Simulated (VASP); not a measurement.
# GaIr (Pm-3m) in VASP: elastic constants with PBEsol

Aim: the elastic constants of GaIr with PBEsol.

All numbers are computed with VASP 6.6.1; they aren't measurements. Logs are shortened: lines on timing, memory, paths and dates and some standing lists are left out, and cuts for length are marked.

## Step 1: The cell of the first run

Symmetry: Pm-3m, No. 221, cubic system. Conventional cell: a = 3.020 Å, b = 3.020 Å, c = 3.020 Å, α = 90.00°, β = 90.00°, γ = 90.00°. Within 3.4 Å of Ga (site symmetry m-3m) lie 8 Ir at 2.62 Å and 6 Ga at 3.02 Å. Within 3.4 Å of Ir (site symmetry m-3m) lie 8 Ga at 2.62 Å and 6 Ir at 3.02 Å.

## Step 2: Elastic constants, PBEsol

The input, INCAR:

```
PREC     = Accurate       # precision mode
ENCUT    = 600            # plane-wave cutoff, eV
EDIFF    = 1E-8           # SCF threshold, eV
ISMEAR   = -1             # smearing method
SIGMA    = 0.1            # smearing width, eV
LREAL    = F              # projectors in reciprocal space
LASPH    = T              # aspherical terms in the spheres
NELM     = 60             # most SCF steps
ALGO     = Normal         # electronic algorithm
ISIF     = 3              # what is computed and relaxed
LWAVE    = F              # write WAVECAR
LCHARG   = F              # write CHGCAR
GGA      = PS             # functional
IBRION   = 6              # ionic algorithm
NFREE    = 2            
POTIM    = 0.015          # step
NSW      = 1              # ionic steps
```

The input, KPOINTS:

```
regular mesh
0
Gamma
  16 16 16
```

The input, POSCAR:

```
GaIr
1.0
    3.0199833308      0.0000000000      0.0000000000
    0.0000000000      3.0199833308      0.0000000000
    0.0000000000      0.0000000000      3.0199833308
Ga Ir
1 1
Direct
    0.0000000000      0.0000000000      0.0000000000
    0.5000000000      0.5000000000      0.5000000000
```

Potentials or basis: VASP PAW PBE potentials, release 64 (Ga_d, Ir).

Launch:

```
cat potpaw_PBE.64/Ga_d/POTCAR potpaw_PBE.64/Ir/POTCAR > POTCAR
mpirun -np 1 vasp_std > vasp.out
```

OUTCAR:

```text
PREC = Accurate
   ENCUT = 600
   EDIFF = 1E-8
   ISMEAR = -1
   LREAL = F
   LASPH = T
   NELM = 60
   ISIF = 3
   GGA = PS
   IBRION = 6
   NFREE = 2
   POTIM = 0.015
   NSW = 1

 ion  position               nearest neighbor table
   1  0.000  0.000  0.000-   2 2.62   2 2.62   2 2.62   2 2.62   2 2.62   2 2.62   2 2.62   2 2.62

   2  0.500  0.500  0.500-   1 2.62   1 2.62   1 2.62   1 2.62   1 2.62   1 2.62   1 2.62   1 2.62

  LATTYP: Found a simple cubic cell.
 ALAT       =     3.0199833308

  Lattice vectors:

 A1 = (   3.0199833308,   0.0000000000,   0.0000000000)
 A2 = (   0.0000000000,   3.0199833308,   0.0000000000)
 A3 = (   0.0000000000,   0.0000000000,   3.0199833308)

Analysis of symmetry for initial positions (statically):
=====================================================================
 Subroutine PRICEL returns:
 Original cell was already a primitive cell.

 Routine SETGRP: Setting up the symmetry group for a
 simple cubic supercell.

 Subroutine GETGRP returns: Found 48 space group operations
 (whereof 48 operations were pure point group operations)
 out of a pool of 48 trial point group operations.

The static configuration has the point symmetry O_h .

Analysis of symmetry for dynamics (positions and initial velocities):
=====================================================================
 Subroutine PRICEL returns:
 Original cell was already a primitive cell.

 Routine SETGRP: Setting up the symmetry group for a
 simple cubic supercell.

 Subroutine GETGRP returns: Found 48 space group operations
 (whereof 48 operations were pure point group operations)
 out of a pool of 48 trial point group operations.

The dynamic configuration has the point symmetry O_h .

 Subroutine INISYM returns: Found 48 space group operations
 (whereof 48 operations are pure point group operations),
 and found     1 'primitive' translations

[... 766 lines left out ...]
     10       6.2865      2.00000
     11       8.1681      2.00000
     12      10.0260      0.13355
     13      17.3317      0.00000
     14      18.4542      0.00000
     15      19.7968      0.00000

 [... further k-points ...]

------------------------ aborting loop because EDIFF is reached ----------------------------------------

  FORCE on cell =-STRESS in cart. coord.  units (eV):
  Direction    XX          YY          ZZ          XY          YZ          ZX
  --------------------------------------------------------------------------------------
  -------------------------------------------------------------------------------------
  Total        0.0968522      0.1000981      0.1000981      0.0000000     -0.0000000      0.0000000
  in kB        5.6338654      5.8226788      5.8226788      0.0000000     -0.0000000      0.0000000
  external PRESSURE =       5.7597410 kB  Pullay stress =       0.0000000 kB
[... 17 lines left out ...]
  FREE ENERGIE OF THE ION-ELECTRON SYSTEM (eV)
  ---------------------------------------------------
  free  energy   TOTEN  =       -13.9996135834 eV

  energy  without entropy=      -13.9762737554  energy(sigma->0) =      -13.98794367

 INTERNAL STRAIN TENSORS FROM STRAINED CELLS
 ============================================

 INTERNAL STRAIN TENSOR FOR ION    1 for displacements in x,y,z  (eV/Angst):
          X           Y           Z          XY          YZ          ZX
  --------------------------------------------------------------------------------
  x     0.00000     0.00000     0.00000     0.00000     0.00000    -0.00000
  y     0.00000     0.00000     0.00000     0.00000     0.00000     0.00000
  z     0.00000     0.00000     0.00000     0.00000     0.00000     0.00000

 INTERNAL STRAIN TENSORS FROM DISPLACED ATOMS
 ============================================

 INTERNAL STRAIN TENSOR FOR ION    1 for displacements in x,y,z  (eV/Angst):
          X           Y           Z          XY          YZ          ZX
  --------------------------------------------------------------------------------
  x     0.00000     0.00000     0.00000     0.00000     0.00000     0.00000
  y     0.00000     0.00000     0.00000     0.00000     0.00000     0.00000
  z     0.00000     0.00000     0.00000     0.00000     0.00000     0.00000

 INTERNAL STRAIN TENSOR FOR ION    2 for displacements in x,y,z  (eV/Angst):
          X           Y           Z          XY          YZ          ZX
  --------------------------------------------------------------------------------
  x     0.00000     0.00000     0.00000     0.00000     0.00000     0.00000
  y     0.00000     0.00000     0.00000     0.00000     0.00000     0.00000
  z     0.00000     0.00000     0.00000     0.00000     0.00000     0.00000

 Eigenvectors and eigenvalues of the dynamical matrix
 ----------------------------------------------------

   1 f  =    5.407935 THz    33.979057 2PiTHz  180.389292 cm-1    22.365412 meV
             X         Y         Z           dx          dy          dz
      0.000000  0.000000  0.000000    -0.000029   -0.857096    0.000000
      1.509992  1.509992  1.509992     0.000018    0.515157    0.000000
[... 21 lines left out ...]
   6 f/i=    0.004831 THz     0.030353 2PiTHz    0.161139 cm-1     0.019979 meV
             X         Y         Z           dx          dy          dz
      0.000000  0.000000  0.000000    -0.511250   -0.063331    0.000000
      1.509992  1.509992  1.509992    -0.850594   -0.105367    0.000000

--------------------------------------------------------------------------------------------------------

 ELASTIC MODULI CONTR FROM IONIC RELAXATION (kBar)
 Direction    XX          YY          ZZ          XY          YZ          ZX
 --------------------------------------------------------------------------------
 XX           0.0000      0.0000      0.0000      0.0000      0.0000      0.0000
 YY           0.0000      0.0000      0.0000      0.0000      0.0000      0.0000
 ZZ           0.0000      0.0000      0.0000      0.0000      0.0000      0.0000
 XY           0.0000      0.0000      0.0000      0.0000      0.0000      0.0000
 YZ           0.0000      0.0000      0.0000      0.0000      0.0000      0.0000
 ZX           0.0000      0.0000      0.0000      0.0000      0.0000      0.0000
 --------------------------------------------------------------------------------

 TOTAL ELASTIC MODULI (kBar)
 Direction    XX          YY          ZZ          XY          YZ          ZX
 --------------------------------------------------------------------------------
 XX        2880.5436   2268.6527   2268.6527      0.0000      0.0000     -0.0000
 YY        2268.6527   2880.5436   2268.6527     -0.0000     -0.0000      0.0000
 ZZ        2268.6527   2268.6527   2880.5436      0.0000      0.0000      0.0000
 XY           0.0000     -0.0000      0.0000    743.1850      0.0000      0.0000
 YZ           0.0000     -0.0000      0.0000      0.0000    743.1850      0.0000
 ZX          -0.0000      0.0000      0.0000      0.0000      0.0000    743.1850
 --------------------------------------------------------------------------------
```

stdout:

```text
POSCAR found type information on POSCAR GaIr
 POSCAR found :  2 types and       2 ions
 scaLAPACK will be used
 -----------------------------------------------------------------------------
|                                                                             |
|                                                                             |
|     You enforced a specific xc type in the INCAR file but a different       |
|     I HOPE YOU KNOW WHAT YOU ARE DOING!                                     |
|                                                                             |
[... 33 lines left out ...]
 Finite differences progress:
 bond charge predicted
 Finite differences progress:
 bond charge predicted
 Finite differences progress:
 bond charge predicted
 Finite differences progress:
 bond charge predicted
 Finite differences progress:
 bond charge predicted
 Finite differences progress:
```

Run time: 55 min. Hardware: 1 thread of Intel Xeon 8259CL, shared host; peak memory 1.1 GiB.

Results:

| Item | Value |
| --- | --- |
| Elastic constants C11, C12, C44 | 288, 227, 74 GPa |
| Voigt bulk modulus | 247 GPa |
| Highest phonon frequency at Γ | 180 cm⁻¹ |

Phonon frequencies in cm⁻¹ (negative: imaginary):
| q point | frequencies |
| --- | --- |
| (0.000, 0.000, 0.000) | 0 0 0 180 180 180 |

Elastic tensor in Voigt notation (GPa, in the Cartesian axes of the cell as first typed):
```
288 227 227   0   0   0
227 288 227   0   0   0
227 227 288   0   0   0
  0   0   0  74   0   0
  0   0   0   0  74   0
  0   0   0   0   0  74
```

Clamped-ion elastic tensor (GPa):
```
288 227 227   0   0   0
227 288 227   0   0   0
227 227 288   0   0   0
  0   0   0  74   0   0
  0   0   0   0  74   0
  0   0   0   0   0  74
```

Caveat: the PAW data sets were made with another functional, which shifts forces and pressure a little; spin-orbit coupling is left out, which moves the levels of the heavy elements.
